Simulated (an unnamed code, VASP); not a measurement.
# Cross-check of FePO4 (P6_422) between VASP and the unnamed code, part 2 of 3

One calculation is typed for both programs; each brings its own data sets. How far apart do they land? The cell is taken from a series of runs on this material, whose earlier steps may have relaxed, scaled, displaced or heated it; both programs get it as it stands.

VASP 6.6.1 and the unnamed code.

So far: Starting point; the unnamed code: relaxation of cell and atoms, PBEsol, DFT+U.

### 3. VASP: relaxation of cell and atoms, PBEsol, DFT+U

Level of this step: PBEsol, DFT+U (Fe d 4 eV), spin-polarised from a ferromagnetic start; plane waves and PAW (Fe, P, O) (VASP).

The same cell, functional and mesh now go to VASP, with its own data sets.

Lines of VASP's logs that name or quote its potential files are left out.

INCAR

```
SYSTEM = FePO4
PREC = Accurate
ENCUT = 600
EDIFF = 1E-07
NELM = 200
ISMEAR = 0
SIGMA = 0.01
LREAL = .FALSE.
ALGO = Normal
GGA = PS
NBANDS = 90
ISPIN = 2
MAGMOM = 3.75 3.75 3.75 0.02 0.02 0.02 0.13 0.13 0.13 0.13 0.13 0.13 0.13 0.13 0.13 0.13 0.13 0.13
LDAU = .TRUE.
LDAUTYPE = 2
LDAUL = 2 -1 -1
LDAUU = 4 0 0
LDAUJ = 0 0 0
LDAUPRINT = 1
LASPH = .TRUE.
LMAXMIX = 4
LORBIT = 11
LWAVE = .FALSE.
LCHARG = .FALSE.
ISIF = 3
NUPDOWN = 15
IBRION = 2
NSW = 80
EDIFFG = -0.005
GGA_COMPAT = .FALSE.
NELMIN = 4
KPAR = 4
```

POSCAR

```
FePO4
1.0
    5.3138520000      0.0000000000      0.0000000000
   -2.6569260000      4.6019310000      0.0000000000
    0.0000000000      0.0000000000     11.7110980000
Fe P O
3 3 12
Direct
    0.0000001087      0.5000000544      0.8333333333
    0.5000001087      0.5000000544      0.1666666667
    0.5000001087      0.0000000544      0.5000000000
    0.0000001087      0.5000000544      0.3333333333
    0.5000001087      0.5000000544      0.6666666667
    0.5000001087      0.0000000544      1.0000000000
    0.5771876574      0.8131643292      0.0747075552
    0.1868358339      0.7640233284      0.4080408885
    0.2359768348      0.4228125057      0.7413742218
    0.7640233827      0.5771876031      0.7413742218
    0.4228125600      0.2359767805      0.5919591115
    0.4228125600      0.1868357796      0.0747075552
    0.5771876574      0.7640233284      0.5919591115
    0.8131643835      0.5771876031      0.2586257782
    0.7640233827      0.1868357796      0.9252924448
    0.2359768348      0.8131643292      0.9252924448
    0.1868358339      0.4228125057      0.2586257782
    0.8131643835      0.2359767805      0.4080408885
```

KPOINTS

```
Automatic mesh
0
Gamma
6 6 3
0 0 0
```

Potentials, in the order of the species: Fe, P and O (PBE family, release 64).

On the command line:

```
mpirun -np 4 vasp_std
```

Output:

```text
[banner, memory and clock lines left out]
running    4 mpi-ranks, on    1 nodes
 distrk:  each k-point on    1 cores,    4 groups
 distr:  one band on    1 cores,    1 groups

 POSCAR found type information on POSCAR FeP O
 POSCAR found :  3 types and      18 ions
|                                                                             |
|               ----> ADVICE to this user running VASP <----                  |
|                                                                             |
|     You have a (more or less) 'large supercell' and for larger cells it     |
|     might be more efficient to use real-space projection operators.         |
|     Therefore, try LREAL= Auto in the INCAR file.                           |
|     Mind: For very accurate calculation, you might also keep the            |
|     reciprocal projection scheme (i.e. LREAL=.FALSE.).                      |
|                                                                             |

|                                                                             |
|               ----> ADVICE to this user running VASP <----                  |
|                                                                             |
|     You enforced a specific xc type in the INCAR file but a different       |
|     [... a line on the potential file left out ...]
|     I HOPE YOU KNOW WHAT YOU ARE DOING!                                     |
|                                                                             |

 LDA part: xc-table for (Slater+PW92), standard interpolation
 POSCAR, INCAR and KPOINTS ok, starting setup
 FFT: planning ... GRIDC
 FFT: planning ... GRID_SOFT
 FFT: planning ... GRID
 WAVECAR not read
 entering main loop
       N       E                     dE             d eps       ncg     rms          rms(c)
DAV:   1     0.130434330388E+04    0.13043E+04   -0.51874E+04  5040   0.133E+03
DAV:   2     0.466091784696E+02   -0.12577E+04   -0.11224E+04  5360   0.354E+02
DAV:   3    -0.154191945149E+03   -0.20080E+03   -0.19525E+03  5824   0.167E+02
DAV:   4    -0.162965141408E+03   -0.87732E+01   -0.86535E+01  6488   0.386E+01
DAV:   5    -0.163231711358E+03   -0.26657E+00   -0.26554E+00  6272   0.661E+00    0.606E+01
DAV:   6    -0.133010374309E+03    0.30221E+02   -0.11000E+02  7664   0.822E+01    0.741E+01
DAV:   7    -0.135006838435E+03   -0.19965E+01   -0.19184E+01  6736   0.227E+01    0.426E+01
DAV:   8    -0.134571461463E+03    0.43538E+00   -0.19601E+00  7662   0.151E+01    0.241E+01
DAV:   9    -0.134455041536E+03    0.11642E+00   -0.72773E-01  7710   0.117E+01    0.909E+00
DAV:  10    -0.134485989885E+03   -0.30948E-01   -0.17420E-01  6282   0.635E+00    0.187E+00
DAV:  11    -0.134485530630E+03    0.45925E-03   -0.44728E-02  7544   0.197E+00    0.530E-01
DAV:  12    -0.134486639749E+03   -0.11091E-02   -0.12053E-02  6732   0.465E-01    0.318E-01
DAV:  13    -0.134487430708E+03   -0.79096E-03   -0.69973E-04  6144   0.384E-01    0.138E-01
DAV:  14    -0.134487865672E+03   -0.43496E-03   -0.60757E-04  6726   0.223E-01    0.796E-02
DAV:  15    -0.134487992375E+03   -0.12670E-03   -0.28030E-04  6550   0.157E-01    0.450E-02
DAV:  16    -0.134488013543E+03   -0.21169E-04   -0.34479E-05  6348   0.336E-02    0.128E-02
DAV:  17    -0.134488022975E+03   -0.94314E-05   -0.11061E-05  5458   0.135E-02    0.420E-03
DAV:  18    -0.134488023451E+03   -0.47655E-06   -0.54203E-07  6232   0.469E-03    0.395E-03
DAV:  19    -0.134488023963E+03   -0.51143E-06   -0.35811E-07  4808   0.286E-03    0.194E-03
DAV:  20    -0.134488024092E+03   -0.12895E-06   -0.16641E-07  4454   0.202E-03    0.863E-04
DAV:  21    -0.134488024101E+03   -0.94587E-08   -0.20281E-08  4508   0.729E-04
   1 F= -.13448802E+03 E0= -.13448802E+03  d E =-.134488E+03  mag=    15.0000
[... from here on, the cycles between the ionic steps are left out ...]
   2 F= -.13428913E+03 E0= -.13428913E+03  d E =0.198893E+00  mag=    15.0000
   3 F= -.13451944E+03 E0= -.13451944E+03  d E =-.314128E-01  mag=    15.0000
   4 F= -.13451944E+03 E0= -.13451944E+03  d E =-.314157E-01  mag=    15.0000
   5 F= -.13451950E+03 E0= -.13451950E+03  d E =-.603814E-04  mag=    15.0000
   6 F= -.13451950E+03 E0= -.13451950E+03  d E =-.617544E-04  mag=    15.0000
   7 F= -.13451954E+03 E0= -.13451954E+03  d E =-.335988E-04  mag=    15.0000
   8 F= -.13451954E+03 E0= -.13451954E+03  d E =-.336980E-04  mag=    15.0000
   9 F= -.13451953E+03 E0= -.13451953E+03  d E =0.468470E-06  mag=    15.0000
 trial-energy change:    0.000000  1 .order    0.000000   -0.000045    0.000046
 step:   0.4327(harm=  0.4327)  dis= 0.00017  next Energy=  -134.519547 (dE=-0.113E-04)
 bond charge predicted
       N       E                     dE             d eps       ncg     rms          rms(c)
DAV:   1    -0.134519587119E+03   -0.52388E-04   -0.36212E-03  5476   0.251E-01    0.619E-02
DAV:   2    -0.134519549630E+03    0.37489E-04   -0.13700E-04  7018   0.606E-02    0.397E-02
DAV:   3    -0.134519548613E+03    0.10176E-05   -0.10438E-05  5842   0.124E-02    0.158E-02
DAV:   4    -0.134519547423E+03    0.11896E-05   -0.10383E-06  7184   0.602E-03    0.905E-03
DAV:   5    -0.134519546781E+03    0.64198E-06   -0.77217E-07  6690   0.471E-03    0.434E-03
DAV:   6    -0.134519546772E+03    0.98134E-08   -0.89621E-08  3108   0.287E-03
  10 F= -.13451955E+03 E0= -.13451955E+03  d E =-.114982E-04  mag=    15.0000
 curvature:  -0.42 expect dE=-0.118E-05 dE for cont linesearch -0.865E-08
 trial: gam= 0.10683 g(F)=  0.189E-05 g(S)=  0.907E-06 ort = 0.144E-05 (trialstep = 0.785E+00)
 search vector abs. value=  0.426E-05
 reached required accuracy - stopping structural energy minimisation
```

(Continued in part 3 of 3.)

[Lines on the potential files, build, host, timing and source positions are cut from VASP's logs without a mark.]

[Logs are printed without paths, hosts, clocks, repeated set-up lines and the standing remarks that a program may print on its own settings, such as how far it seeks lower states.]

[Hosts, paths, dates, database ids (printed as entryN), source tags and the programs' standing remarks are cut or masked in the printed files.]

[VASP runs that did not converge can be left out without a line of their own.]
